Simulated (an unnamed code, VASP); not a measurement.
## TaC: VASP beside the unnamed code

Wanted: the spread between two codes on one cell, functional and k mesh. The cell is taken from a series of runs on this material, whose earlier steps may have relaxed, scaled, displaced or heated it; both programs get it as it stands.

Calculated with the unnamed code; plane waves, with VASP 6.6.1 beside it; PBE with D3(BJ).

### 1. Set-up

The structure is cubic, space group Fm-3m (No. 225). The conventional cell has a = 4.444 Å, b = 4.444 Å, c = 4.444 Å, α = 90.00°, β = 90.00°, γ = 90.00°. Nearest to Ta lie 6 C at 2.22 Å. Nearest to C lie 6 Ta at 2.22 Å. Farther neighbours are not listed.

Structure file:

```xyz
2
Lattice="0.0000 2.2221 2.2221 2.2221 0.0000 2.2221 2.2221 2.2221 0.0000" Properties=species:S:1:pos:R:3 pbc="T T T"
Ta    0.0000    0.0000    0.0000
C     2.2221    2.2221    2.2221
```

### 2. VASP: single point, PBE with D3(BJ)

With cell and atoms fixed, the geometry can't cause a difference; cores, projectors, grids and the points listed under the comparison can.

Lines of VASP's logs that name or quote its potential files are left out.

The input, INCAR:

```
  PREC = Accurate
  ENCUT = 520
  EDIFF = 1E-7
  ISMEAR = 1
  SIGMA = 0.2
  LREAL = False
  LASPH = True
  NELM = 100
  ALGO = Normal
  ISIF = 2
  LWAVE = False
  LCHARG = True
  GGA = PE
  IVDW = 12
  LELF = True
  LVHAR = True
  NBANDS = 14
```

The input, POSCAR:

```
TaC
1.0
    0.0000000000      2.2221483623      2.2221483623
    2.2221483623      0.0000000000      2.2221483623
    2.2221483623      2.2221483623      0.0000000000
Ta C
1 1
Direct
    0.0000000000      0.0000000000      0.0000000000
    0.5000000000      0.5000000000      0.5000000000
```

The input, KPOINTS:

```
regular mesh
0
Gamma
  16 16 16
```

The projector-augmented-wave data sets are Ta_pv and C (PBE family, release 64).

Launch:

```console
$ mpirun -np 1 vasp_std > vasp.out
```

Numbers of over 12 decimals in the logs are rounded to 6 here.

What it wrote:

```text
[banner, memory and clock lines left out]
POSCAR found type information on POSCAR TaC
 POSCAR found :  2 types and       2 ions
 LDA part: xc-table for (Slater+PW92), standard interpolation
 POSCAR, INCAR and KPOINTS ok, starting setup
 FFT: planning ... GRIDC
 FFT: planning ... GRID_SOFT
 FFT: planning ... GRID
 WAVECAR not read
 entering main loop
N       E                     dE             d eps       ncg     rms          rms(c)
DAV:   1     0.811095428099E+02    0.81110E+02   -0.78725E+03  4060   0.105E+03
DAV:   2    -0.230278103135E+02   -0.10414E+03   -0.98982E+02  4984   0.287E+02
DAV:   3    -0.256542622078E+02   -0.26265E+01   -0.26077E+01  4950   0.416E+01
DAV:   4    -0.256686259384E+02   -0.14364E-01   -0.14363E-01  4552   0.339E+00
DAV:   5    -0.256687080090E+02   -0.82071E-04   -0.82070E-04  4912   0.239E-01    0.250E+01
DAV:   6    -0.222416130662E+02    0.34271E+01   -0.74859E+00  4752   0.252E+01    0.912E+00
DAV:   7    -0.222219691810E+02    0.19644E-01   -0.47490E-01  5134   0.495E+00    0.617E+00
DAV:   8    -0.222003185258E+02    0.21651E-01   -0.10463E-01  4750   0.253E+00    0.159E+00
DAV:   9    -0.221933495936E+02    0.69689E-02   -0.14434E-02  4594   0.813E-01    0.122E-01
DAV:  10    -0.221933705749E+02   -0.20981E-04   -0.79044E-04  5446   0.307E-01    0.333E-02
DAV:  11    -0.221933571247E+02    0.13450E-04   -0.34086E-05  4540   0.602E-02    0.781E-03
DAV:  12    -0.221933562193E+02    0.90536E-06   -0.33043E-06  5272   0.164E-02    0.240E-03
DAV:  13    -0.221933559043E+02    0.31504E-06   -0.58916E-08  3154   0.217E-03    0.197E-03
DAV:  14    -0.221933558486E+02    0.55642E-07   -0.38824E-08  3014   0.152E-03
   1 F= -.23120096E+02 E0= -.23121101E+02  d E =0.301409E-02
```

Hardware: 1 MPI rank of an x86-64 processor (model not recorded), shared host.

Parts of OUTCAR (step 2):

```text
 ion  position               nearest neighbor table
   1  0.000  0.000  0.000-   2 2.22   2 2.22   2 2.22   2 2.22   2 2.22   2 2.22
   2  0.500  0.500  0.500-   1 2.22   1 2.22   1 2.22   1 2.22   1 2.22   1 2.22

----------------------------------------------------------------------------------------

  volume of cell :      21.9457

  direct lattice vectors                    reciprocal lattice vectors
     0.000000000  2.222148362  2.222148362    -0.225007479  0.225007479  0.225007479
     2.222148362  0.000000000  2.222148362     0.225007479 -0.225007479  0.225007479
     2.222148362  2.222148362  0.000000000     0.225007479  0.225007479 -0.225007479

 Following reciprocal coordinates:
            Coordinates               Weight
  0.000000  0.000000  0.000000      1.000000
  0.062500  0.000000  0.000000      8.000000
  0.125000  0.000000  0.000000      8.000000
  0.187500  0.000000  0.000000      8.000000
  0.250000  0.000000  0.000000      8.000000
  0.312500  0.000000  0.000000      8.000000
  0.375000  0.000000  0.000000      8.000000
  0.437500  0.000000  0.000000      8.000000
  0.500000  0.000000  0.000000      4.000000
  0.062500  0.062500  0.000000      6.000000
  0.125000  0.062500  0.000000     24.000000
  0.187500  0.062500  0.000000     24.000000
  0.250000  0.062500  0.000000     24.000000
  0.312500  0.062500  0.000000     24.000000
  0.375000  0.062500  0.000000     24.000000
  0.437500  0.062500  0.000000     24.000000
  0.500000  0.062500  0.000000     24.000000
 -0.437500  0.062500  0.000000     24.000000
 -0.375000  0.062500  0.000000     24.000000
[...]
band No.  band energies     occupation
      1     -26.6691      2.00000
      2     -26.6007      2.00000
      3     -26.5932      2.00000
      4      -5.9998      2.00000
      5       5.4685      2.00000
      6       6.0638      2.00000
      7       6.3029      2.00000
      8       7.1429      2.00000
      9       8.4698      0.83240
     10       9.0134     -0.00050
     11      10.2117     -0.00000
     12      11.6662     -0.00000
     13      15.9444      0.00000
     14      19.5248      0.00000

 k-point    12 :       0.1875    0.0625    0.0000
  band No.  band energies     occupation
      1     -26.7780      2.00000
      2     -26.6161      2.00000
      3     -26.6012      2.00000
      4      -5.5533      2.00000
      5       4.4235      2.00000
      6       5.2047      2.00000
      7       5.5773      2.00000
      8       7.5417      2.00000
      9       8.6772     -0.06821
     10       9.3766     -0.00000
     11      11.6085     -0.00000
     12      12.9849      0.00000
     13      16.6547      0.00000
     14      20.5055      0.00000

 k-point    13 :       0.2500    0.0625    0.0000
  band No.  band energies     occupation
      1     -26.9120      2.00000
      2     -26.6324      2.00000
      3     -26.6143      2.00000
      4      -4.9456      2.00000
      5       3.3878      2.00000
      6       4.4207      2.00000
      7       4.8160      2.00000
      8       8.0617      2.01926
      9       9.2049     -0.00000
     10       9.7643     -0.00000
     11      13.0636      0.00000
     12      14.3976      0.00000
     13      17.2799      0.00000
     14      21.4067      0.00000

 k-point    14 :       0.3125    0.0625    0.0000
  band No.  band energies     occupation
      1     -27.0494      2.00000
      2     -26.6471      2.00000
      3     -26.6307      2.00000
      4      -4.2204      2.00000
      5       2.3659      2.00000
      6       3.7967      2.00000
      7       4.1478      2.00000
      8       8.6879     -0.07052
      9       9.8875     -0.00000
     10      10.2762     -0.00000
     11      14.5109      0.00000
     12      15.7434      0.00000
     13      17.4125      0.00000
     14      21.4547      0.00000

 [... further k-points ...]

------------------------ aborting loop because EDIFF is reached ----------------------------------------

 Edisp (eV)   -0.92674

 E8    (eV) :    -0.4351

  FORCE on cell =-STRESS in cart. coord.  units (eV):
  Direction    XX          YY          ZZ          XY          YZ          ZX
  --------------------------------------------------------------------------------------
  augment    21.51889    21.51889    21.51889    -0.00000    -0.00000    -0.00000
  -------------------------------------------------------------------------------------
  Total       0.10221     0.10221     0.10221    -0.00000    -0.00000     0.00000
  in kB       7.46223     7.46223     7.46223    -0.00000    -0.00000     0.00000
  external pressure =        7.46 kB  Pullay stress =        0.00 kB

 VOLUME and BASIS-vectors are now :
 -----------------------------------------------------------------------------
  energy-cutoff  :      520.00
  volume of cell :       21.95
      direct lattice vectors                 reciprocal lattice vectors
     0.000000000  2.222148362  2.222148362    -0.225007479  0.225007479  0.225007479
     2.222148362  0.000000000  2.222148362     0.225007479 -0.225007479  0.225007479
     2.222148362  2.222148362  0.000000000     0.225007479  0.225007479 -0.225007479

 POSITION                                       TOTAL-FORCE (eV/Angst)
 -----------------------------------------------------------------------------------
      0.00000      0.00000      0.00000         0.000000      0.000000     -0.000000
      2.22215      2.22215      2.22215        -0.000000     -0.000000      0.000000
 -----------------------------------------------------------------------------------
    total drift:                                0.000000     -0.000000     -0.000000

  FREE ENERGIE OF THE ION-ELECTRON SYSTEM (eV)
  ---------------------------------------------------
  free  energy   TOTEN  =       -23.1200961449 eV

  energy  without entropy=      -23.1231102303  energy(sigma->0) =      -23.12110084

[... 10 further parts left out ...]
```

This run has no spin polarisation. Its electron count is odd, so without a moment it is a metal by construction.

### 3. The unnamed code: single point, PBE with D3(BJ)

The unnamed code runs on its default PAW (the set named soft_2) files.

The same cell, functional, mesh and smearing now go to the unnamed code, which takes its cutoff from its data sets.

The input, input.yaml:

```yaml
crystal:
  lattice:
    - [0.0, 2.2221483623, 2.2221483623]
    - [2.2221483623, 0.0, 2.2221483623]
    - [2.2221483623, 2.2221483623, 0.0]
  atoms:
    - { symbol: Ta, position: [0.0, 0.0, 0.0] }
    - { symbol: C, position: [0.5, 0.5, 0.5] }
kpoints:
  mp_grid: { grid: [16, 16, 16] }
hamiltonian:
  xc: pbe
  dispersion: d3bj
scf:
  occupations: { method: methfessel_paxton, width: 0.2 }
output:
  forces: true
  eigenvalues: true
  stress: true
basis:
  ecutrho_ratio: 8
```

Launch:

```console
$ dft run input.yaml --threads 4 --pin off --max-ram 16384MiB --backend cpu --events-out ev --progress --plain --runs-dir out
```

What it wrote:

```text
Engine: dft, aarch64-unknown-linux-gnu
Pseudopotentials: kind: paw
Pseudopotential: Ta, paw, valence charge 13, recommended cutoff 420 eV (normal), Ta.paw
Pseudopotential: C, paw, valence charge 4, recommended cutoff 420 eV (normal), C.paw
Functional definition: PBE
  parameter kappa = 0.804
  parameter beta = 0.066725
  exchange = pbe_x(kappa = kappa, mu = beta*pi^2/3)
  correlation = pbe_c(beta = beta)
Crystal: 2 atoms, lattice volume = 21.946 Å³
Basis set: ecut = 420 eV, 411 PW (Γ), exchange–correlation on 60×60×60 points (8 copies of the dense FFT grid, shifted against one another)
Bands: 13, of which v1, the nominal top of the filled ones, is band 9 counted from 1 (8 counted from 0)
Symmetry: 48 space group operations
Space group: Fm-3m (ITA 225), of the structure as read, at distance tolerance 2.8e-5 Å
k-points: 145 of 4096
Non-local potential: Ta, projectors of the file, l = 0: 3, l = 1: 2, l = 2: 2, l = 3: 1
Non-local potential: C, projectors of the file, l = 0: 2, l = 1: 2, l = 2: 1
PAW form: soft (Blöchl's): semilocal exchange-correlation on the pseudo side does not see the compensation charge
PAW one-centre angular grid: Ta, 590 points (default); XC on 64 Gauss nodes
PAW one-centre angular grid: C, 110 points (default); XC on 64 Gauss nodes
Initial density: superposition of atomic densities (neutral atoms: chi_scale 0, normalization atom), corrected by the library's trained network
Initial wavefunctions: pseudopotential atomic-orbital guess
Functional: x = pbe(κ = 0.804, μ = 0.219515), c = pbe(β = 0.066725)
SCF iter   1: F=—  HF=-10185.306198 eV  |F-HF|=—  |Δ(HF+E_count)|=         —  Δρ=1.92e-3  dr2=5.49e-4  ethr=1.77e-3  ⟨swp⟩=5.3  Hψ=9433  notcnv=0
preconditioner: auto → none  [metal: Δε(μ)=0.052 eV  Ē_g=10.400 eV  σ=0.200 eV  W_gap=0.22  n_scr=8 (ndim 8)  ℏωp=23.8 eV  f_vac=0.000  D(μ)=0.30/eV (n_scr^D=0)  sad-step TF]
SCF iter   2: F=—  HF=-10185.306241 eV  |F-HF|=—  |Δ(HF+E_count)|=   4.26e-5  S|Δr|=    0.00e0  Δρ=1.31e-3  dr2=2.95e-4  ethr=3.23e-6  ⟨swp⟩=2.3  Hψ=3823  notcnv=0
SCF iter   3: F=—  HF=-10185.306285 eV  |F-HF|=—  |Δ(HF+E_count)|=   4.45e-5  S|Δr|=    0.00e0  Δρ=4.11e-4  dr2=1.65e-5  ethr=1.74e-6  ⟨swp⟩=2.0  Hψ=2463  notcnv=0
SCF iter   4: F=—  HF=-10185.306280 eV  |F-HF|=—  |Δ(HF+E_count)|=   5.39e-6  S|Δr|=    0.00e0  Δρ=1.24e-4  dr2=1.00e-6  ethr=9.70e-8  ⟨swp⟩=2.4  Hψ=3115  notcnv=0
SCF iter   5: F=-10185.306280 eV  HF=-10185.306280 eV  |F-HF|=3.60e-9  |Δ(HF+E_count)|=   1.14e-7  S|Δr|=    0.00e0  Δρ=9.48e-6  dr2=7.85e-9  ethr=5.88e-10  ⟨swp⟩=3.8  Hψ=8372  notcnv=0
SCF 1 converged in 5 iterations: F = -10185.306280 eV  dr2 = 7.85e-9
  greatest PAW one-centre occupation: 0.999 electrons in one spin orbital (limit 2), on the Ta atom at site 0 (counted from 0), in its partial waves of l = 0
SCF converged after 5 iterations
Stability not checked: this state was not tested for a lower state beside it, because cold or Methfessel-Paxton smearing, or corrected tetrahedra, fill the levels in a way that the test cannot read (fill_not_monotonic; see scf.lower_state_search)
Free energy (F): -10185.306280 eV
Harris-Foulkes:  -10185.306280 eV  (|F-HF|=3.60e-9)
Internal energy: -10185.309351 eV  (E = F + TS)
E sigma→0 (E₀):  -10185.307048 eV
Entropy (-TS):   0.003070 eV (1.535 meV/atom)
Fermi energy:    20.161877 eV
--- Per-component energies (eV) ---
  E_band       = -61.646657
  E_kinetic    = 457.810496
  E_local      = -548.039979  (includes V_loc(G=0)·N_el)
  E_nonlocal   = 41.136296
  E_hartree    = 186.853168
  E_xc         = -268.402768
  E_vxc        = -266.142106  (∫ρ·V_xc dr)
  E_paw        = -8496.044748  (= ΣΔE_a)
  E_vpaw       = -120.119014  (= ΣTr[D̂ρ^β])
  E_aug_tail   = -0.000006  (compensation charges beyond the density's cutoff)
  E_ewald      = -1557.694784
  E_disp       = -0.927026  (pairwise vdW)
  E_smearing   = 0.003070  (= −TS)
  E_closure    = 0.000000  (closes the sum)
  Σ components = -10185.306280   (vs F -10185.306280, Δ=0.00e0)
--- Forces (eV/Å), atoms counted from 1 ---
  atom   1  Ta    -0.00000000     0.00000000    -0.00000000
  atom   2  C      0.00000000     0.00000000    -0.00000000
  max |Σ_I F_I| component: 2.37e-30 eV/Å
--- Stress (GPa, compression-positive) ---
        0.006145       0.000000       0.000000
        0.000000       0.006145       0.000000
        0.000000       0.000000       0.006145
  P = ⅓ Tr σ = 0.0061 GPa (0.061 kbar)
--- Band table (eV; the first three rows and the last of 145) ---
  k-point 0: bands = [... 5 lower, 18.8390, 18.8390, 18.8390, 19.6864, 19.6864, 19.6864, 20.8558, 20.8558]
  k-point 1: bands = [... 5 lower, 18.2304, 18.5772, 18.5772, 19.3332, 19.3332, 20.0580, 21.6910, 21.6910]
  k-point 2: bands = [... 5 lower, 17.1922, 17.6999, 17.6999, 19.5106, 19.5106, 20.4818, 23.0416, 23.0416]
  k-point 144: bands = [... 5 lower, 14.8587, 15.1615, 15.1615, 21.8089, 21.8089, 24.3505, 25.2286, 26.6520]
```

Wall time 0.77 s (4 threads of Arm Neoverse V1, shared host); peak memory 0.34 GiB.

Reading the cycles: dr2 is the Hartree energy of the density residual (eV), the measure of convergence; HF is the Harris–Foulkes estimate of the energy, which meets the free energy F at convergence.

The run ends at a pressure of 0.01 GPa.

### 4. Comparison

Known differences besides the potentials themselves: the data sets hold 17 valence electrons in the unnamed code (on its default PAW (the set named soft_2) files) and 15 in VASP; the cutoff is 420 eV in the unnamed code and 520 eV in VASP. Total energies have different zeros and are not compared.

The two programs side by side:

```csv
quantity,unnamed code,VASP,difference
pressure (GPa),0.01,0.75,-0.74
```

### 5. Summary of results

| Property | Result |
| --- | --- |
| difference in pressure (single point, PBE with D3(BJ)) | -0.74 GPa |

In words: The difference in pressure is -0.74 GPa (single point, PBE with D3(BJ)), within the 1 GPa picked in this series as the mark of a large difference. The data sets hold unlike numbers of valence electrons (17 in the unnamed code and 15 in VASP), so part of the differences may come from the potentials. Such differences can come from data sets, numerical settings and the points named under the comparisons, not from the functional's error against experiment.

[Lines on the potential files, build, host, timing and source positions are cut from VASP's logs without a mark.]

[Logs are printed without paths, hosts, clocks, repeated set-up lines and the standing remarks that a program may print on its own settings, such as how far it seeks lower states.]

[Hosts, paths, dates, database ids (printed as entryN), source tags and the programs' standing remarks are cut or masked in the printed files.]

[VASP runs that did not converge can be left out without a line of their own.]
